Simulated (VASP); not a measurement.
Write the native input for VASP 6.6.1 that does the following.

* Task: single point
* Functional: PBEsol
* Potentials or basis: VASP PAW PBE potentials, release 64 (Tl_d, C)
* Cutoff: 520 eV
* k mesh: 9 × 9 × 1
* Occupations: gaussian, width 0.1 eV
* Spin: no spin polarisation
* Dipole correction: yes
* Further INCAR settings: ALGO = Fast; EDIFF = 1e-06; NBANDS = 36

The structure of Tl4C lies in POSCAR:

```
Tl4C
1.0
    3.5018736786      0.0000000000      0.0000000000
   -1.7509368393      3.0327115666      0.0000000000
    0.0000000000      0.0000000000     27.0910024653
Tl C
4 1
Direct
    0.6666666667      0.3333333333      0.3137573078
    0.3333333333      0.6666666666      0.4133106863
    0.6666666667      0.3333333333      0.5090112278
    0.3333333333      0.6666666666      0.6073192158
    0.3333333333      1.1666666666      0.6400041019
```

The input as run:

INCAR

```
SYSTEM = Tl4C
ALGO = Fast
DIPOL = 0.5 0.5 0.497
EDIFF = 1E-6
ENCUT = 520
GGA = PS
IDIPOL = 3
ISIF = 2
ISMEAR = 0
LASPH = .True.
LCHARG = .False.
LDIPOL = .True.
LREAL = .False.
LWAVE = .False.
NBANDS = 36
NELM = 100
PREC = Accurate
SIGMA = 0.1
```

KPOINTS

```
k-points
0
Gamma
  9 9 1
  0 0 0
```

Potentials or basis: VASP PAW PBE potentials, release 64 (Tl_d, C).

Run with:

```bash
$ cat potpaw_PBE.64/Tl_d/POTCAR potpaw_PBE.64/C/POTCAR > POTCAR
$ mpirun -np 1 vasp_std > vasp.out
```

Results of the run:

| Item | Value |
| --- | --- |
| Largest force | 1.097 eV/Å |
| Band gap on the k mesh | none (metal or under the smearing width) |

Caveat: the PAW data sets were made with another functional, which shifts forces and pressure a little.

It took 4.6 min on 1 thread of Intel(R) Xeon(R) 6975P-C (Granite Rapids) (shared host), peak memory 0.52 GiB.
